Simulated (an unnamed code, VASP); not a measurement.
# SnAs: VASP beside the unnamed code, part 2 of 2

One calculation is typed for both programs; each brings its own data sets and cutoff. How far apart do they land? The cell is taken from a series of VASP runs on this material, whose earlier steps may have relaxed, scaled or displaced it; both programs get it as it stands.

VASP 6.6.1 and the unnamed code.

So far: The structure; VASP: relaxation of cell and atoms, r2SCAN with rVV10.

**3. The unnamed code: relaxation of cell and atoms, r2SCAN with rVV10**

Level of this step: the unnamed code beside VASP: Kohn-Sham DFT, plane waves, r2SCAN with rVV10 (unnamed code).

The unnamed code runs on its default PAW (the set named soft_2) files.

The same cell, functional, mesh and smearing now go to the unnamed code, which takes its cutoff from its data sets.

Input file input.yaml:

```yaml
crystal:
  lattice:
    - [0.0, 2.8768709376, 2.8768709376]
    - [2.8768709376, 0.0, 2.8768709376]
    - [2.8768709376, 2.8768709376, 0.0]
  atoms:
    - { symbol: Sn, position: [0.5, 0.5, 0.5] }
    - { symbol: As, position: [0.0, 0.0, 0.0] }
hamiltonian:
  xc: r2scan
  pseudopotentials: { kind: paw }
  dispersion: rvv10
kpoints:
  mp_grid: { grid: [8, 8, 8] }
scf:
  occupations: { method: methfessel_paxton, width: 0.1 }
relax:
  f_tol: 0.01
  max_steps: 60
  cell: { stress_tol: 0.05 }
output:
  forces: true
  stress: true
```

Launch:

```bash
dft run input.yaml --threads 4 --pin off --max-ram 9216MiB --backend cpu --events-out ev --progress --plain --runs-dir out
```

Numbers of over 12 decimals in the logs are rounded to 6 here.

Output:

```text
Engine: dft, x86_64-unknown-linux-gnu
Pseudopotentials: kind: paw
Pseudopotential: Sn, paw, valence charge 14, recommended cutoff 500 eV (meta_gga), Sn.paw
Pseudopotential: As, paw, valence charge 15, recommended cutoff 500 eV (meta_gga), As.paw
Functional definition: r2SCAN+rVV10
  parameter k0 = 0.174
  parameter k1 = 0.065
  parameter a1 = 4.9479
  exchange = r2scan_x(k0 = k0, k1 = k1, a1 = a1)
  correlation = r2scan_c + rvv10(11.95, 0.0093)
Crystal: 2 atoms, lattice volume = 47.620 Å³
Basis set: ecut = 500 eV, 1243 PW (Γ), exchange–correlation on 144×144×144 points (64 copies of the dense FFT grid, shifted against one another)
Bands: 19, of which v1, the nominal top of the filled ones, is band 15 counted from 1 (14 counted from 0)
Symmetry: 48 space group operations
Space group: Fm-3m (ITA 225), of the structure as read, at distance tolerance 3.6e-5 Å
k-points: 29 of 512
Non-local potential: Sn, projectors of the file, l = 0: 2, l = 1: 2, l = 2: 2, l = 3: 2
Non-local potential: As, projectors of the file, l = 0: 2, l = 1: 2, l = 2: 3, l = 3: 1
PAW form: soft (Blöchl's): semilocal exchange-correlation on the pseudo side does not see the compensation charge
rVV10 density: all electrons in the spheres
PAW frozen core: Sn, regenerated for the run's functional (the file was generated under x = pbe(κ = 0.804, μ = 0.219515), c = pbe(β = 0.066725))
PAW frozen core: As, regenerated for the run's functional (the file was generated under x = pbe(κ = 0.804, μ = 0.219515), c = pbe(β = 0.066725))
PAW one-centre angular grid: Sn, 590 points (default); XC on 249 of its mesh's 2787 points in the sphere
PAW one-centre angular grid: As, 590 points (default); XC on 160 Gauss nodes
Initial density: superposition of atomic densities (neutral atoms: chi_scale 0, normalization atom), corrected by the library's trained network
Initial wavefunctions: pseudopotential atomic-orbital guess
Functional: x = r2scan, c = r2scan + rvv10(b = 11.95, C = 0.0093); τ floored in thin density (d = 2e-4 eV/Å³)
SCF iter   1: F=—  HF=-10900.143828 eV  |F-HF|=—  |Δ(HF+E_count)|=         —  Δρ=4.94e-3  dr2=8.22e-3  dr2_τ=1.63e-3  ethr=1.77e-3  ⟨swp⟩=5.5  Hψ=2596  notcnv=0
preconditioner: auto → none  [insulator: Δε(μ)=0.084 eV  Ē_g=19.167 eV  σ=0.100 eV  W_gap=0.51  n_scr=14 (ndim 8)  ℏωp=23.5 eV  f_vac=0.001  D(μ)=1.38/eV (n_scr^D=14)  ε∞_Penn≈2.5]
SCF iter   2: F=—  HF=-10900.160732 eV  |F-HF|=—  |Δ(HF+E_count)|=   1.69e-2  S|Δr|=    0.00e0  Δρ=1.85e-3  dr2=7.47e-4  dr2_τ=4.24e-5  ethr=2.84e-5  ⟨swp⟩=2.0  Hψ=1323  notcnv=0  defer=11
SCF iter   3: F=—  HF=-10900.160894 eV  |F-HF|=—  |Δ(HF+E_count)|=   1.63e-4  S|Δr|=    0.00e0  Δρ=8.38e-4  dr2=1.68e-4  dr2_τ=3.91e-6  ethr=2.58e-6  ⟨swp⟩=2.3  Hψ=798  notcnv=0  defer=11
SCF iter   4: F=—  HF=-10900.160932 eV  |F-HF|=—  |Δ(HF+E_count)|=   3.75e-5  S|Δr|=    0.00e0  Δρ=1.33e-4  dr2=1.19e-5  dr2_τ=2.47e-7  ethr=5.81e-7  ⟨swp⟩=2.0  Hψ=658  notcnv=0  defer=11
SCF iter   5: F=—  HF=-10900.160927 eV  |F-HF|=—  |Δ(HF+E_count)|=   4.70e-6  S|Δr|=    0.00e0  Δρ=2.10e-5  dr2=1.41e-7  dr2_τ=5.25e-9  ethr=4.10e-8  ⟨swp⟩=2.0  Hψ=813  notcnv=0  defer=11
SCF iter   6: F=-10900.160927 eV  HF=-10900.160927 eV  |F-HF|=4.45e-9  |Δ(HF+E_count)|=   4.25e-8  S|Δr|=    0.00e0  Δρ=4.74e-6  dr2=5.05e-9  dr2_τ=1.51e-10  ethr=3.45e-10  ⟨swp⟩=4.2  Hψ=1643  notcnv=0
SCF 1 converged in 6 iterations: F = -10900.160927 eV  dr2 = 5.05e-9
  greatest PAW one-centre occupation: 0.999 electrons in one spin orbital (limit 2), on the As atom at site 1 (counted from 0), in its partial waves of l = 2
relax step   1: F+E_penalty+E_count = -10900.16092716 eV  Δ(F+E_penalty+E_count) = +0.000e0 eV  max|allowed force component| = 1.239e-29 eV/Å  Δτ_max = 0.0000 Å  P = -0.916 GPa  Ω = 47.620 Å³  (6 SCF iters, dr2 threshold 1.00e-7 eV, accepted)
[...]
relax step   2: F+E_penalty+E_count = -10900.16143637 eV  Δ(F+E_penalty+E_count) = -5.092e-4 eV  max|allowed force component| = 3.602e-29 eV/Å  Δτ_max = 0.0000 Å  P = +0.818 GPa  Ω = 46.468 Å³  energy of the carried Pulay correction = +8.361e-5 eV  (8 SCF iters, dr2 threshold 2.00e-7 eV, accepted)
[...]
relax step   3: F+E_penalty+E_count = -10900.16275089 eV  Δ(F+E_penalty+E_count) = -1.315e-3 eV  max|allowed force component| = 4.766e-30 eV/Å  Δτ_max = 0.0000 Å  P = -0.004 GPa  Ω = 47.005 Å³  energy of the carried Pulay correction = +4.443e-5 eV  (7 SCF iters, dr2 threshold 2.00e-7 eV, accepted)
[...]
relax step   4: F+E_penalty+E_count = -10900.16270719 eV  Δ(F+E_penalty+E_count) = +4.370e-5 eV  max|allowed force component| = 2.630e-30 eV/Å  Δτ_max = 0.0000 Å  P = -0.005 GPa  Ω = 47.005 Å³  stress off target by 5.01e-3 GPa  SCF on the basis re-selected at this cell (its energy is not comparable with the rows above)  (6 SCF iters)
basis re-selected at this cell: Δ(F+E_penalty+E_count) = +4.370e-5 eV, ΔP = -0.001 GPa vs the last step (what re-selecting the basis moved, of the pressure what is left beyond the Pulay correction that the steps carried, after the strain that the cell walked since its last selection, with what the two solves' SCF thresholds leave and, on support functions, any second-order correction that the steps lacked; it is no m [...]
SCF converged after 6 iterations
Stability not checked: this state was not tested for a lower state beside it, because cold or Methfessel-Paxton smearing, or corrected tetrahedra, fill the levels in a way that the test cannot read (fill_not_monotonic; see scf.lower_state_search)
Free energy (F): -10900.162707 eV
Harris-Foulkes:  -10900.162707 eV  (|F-HF|=1.82e-12)
Internal energy: -10900.160787 eV  (E = F + TS)
E sigma→0 (E₀):  -10900.162227 eV
Entropy (-TS):   -0.001920 eV (-0.960 meV/atom)
Fermi energy:    10.918612 eV
--- Per-component energies (eV) ---
  E_band       = -318.793962
  E_kinetic    = 289.559987
  E_local      = -2480.000098  (includes V_loc(G=0)·N_el)
  E_nonlocal   = -702.830707
  E_hartree    = 1447.959628
  E_xc         = -446.006811
  E_vxc        = -188.470986  (∫ρ·V_xc dr)
  E_paw        = -6007.067344  (= ΣΔE_a)
  E_vpaw       = -143.890978  (= ΣTr[D̂ρ^β])
  E_aug_tail   = -0.000004  (compensation charges beyond the density's cutoff)
  E_vtau       = 10.919580  (kinetic-family band-sum trace: ∫τ·v_τ [+ j·A + Jᵃ·Aᵃ] dr)
  E_ewald      = -3001.053350
  E_core_change = -0.722088  (= ΣΔE_core)
  E_smearing   = -0.001920  (= −TS)
  E_closure    = 0.000000  (closes the sum)
  Σ components = -10900.162707   (vs F -10900.162707, Δ=0.00e0)
--- Forces (eV/Å), atoms counted from 1 ---
  atom   1  Sn     0.00000000     0.00000000     0.00000000
  atom   2  As     0.00000000     0.00000000     0.00000000
  max |Σ_I F_I| component: 5.26e-30 eV/Å
--- Stress (GPa, compression-positive) ---
       -0.005010       0.000000      -0.000000
        0.000000      -0.005010      -0.000000
        0.000000       0.000000      -0.005010
  P = ⅓ Tr σ = -0.0050 GPa (-0.050 kbar)
--- Relaxed structure (3 steps of the walk, 3 accepted, 1 SCFs on fresh bases) ---
  F+E_penalty+E_count = -10900.16270719 eV   max|allowed force component| = 2.630e-30 eV/Å   (the final SCF, on the basis selected at the relaxed cell)
  cell:  # Å, volume = 47.0046 Å³
    - [0, 2.864421, 2.864421]
    - [2.864421, 0, 2.864421]
    - [2.864421, 2.864421, 0]
  atoms:
    - { symbol: Sn, position: [0.5, 0.5, 0.5] }
    - { symbol: As, position: [0, 0, 0] }
```

The job ended after 8.1 s (4 threads of Intel Xeon Platinum 8488C (Sapphire Rapids), shared host; peak memory 0.65 GiB).

**4. Differences**

Known differences besides the potentials themselves: VASP keeps PBE cores, the unnamed code makes them for the functional; both relaxations stop at a tolerance, which leaves soft axes loose, and VASP keeps its plane-wave basis; the data sets hold 29 valence electrons in the unnamed code (default PAW (the set named soft_2) files) and 19 in VASP; the cutoff is 500 eV in the unnamed code and 450 eV in VASP; the unnamed code adds a Pulay correction to the stress that steers its cell, VASP none. Total energies have different zeros and are not compared.

The two programs side by side:

```
                                         quantity  unnamed  VASP  difference
                                      volume (Å³)   47.00  47.16     -0.32 %
edge a after relaxation, in the typed setting (Å)   4.051  4.055     -0.11 %
```

The walks stopped with -0.01 GPa left in the unnamed code and 0.02 GPa in VASP; each walk ends within a tolerance, so the volume difference is uncertain by about these residues over the bulk modulus, most in soft cells.

**5. Outcome**

```yaml
difference_in_volume_relaxation_of_cell_and_atoms_r2scan_with_rvv10: -0.32 %
```

**Reading.** The difference in volume is -0.32 % (relaxation of cell and atoms, r2SCAN with rVV10), within the 1.2 % picked in this series as the mark of a large difference, as far as the stopping tolerances let one tell. Such differences can come from data sets, numerical settings and the points named under the comparisons, not from the functional's error against experiment.

[Lines on the potential files, build, host, timing and source positions are cut from VASP's logs without a mark.]

[Logs are printed without paths, hosts, clocks, repeated set-up lines and the standing remarks that a program may print on its own settings, such as how far it seeks lower states.]

[Hosts, paths, dates, database ids (printed as entryN), source tags and the programs' standing remarks are cut or masked in the printed files.]
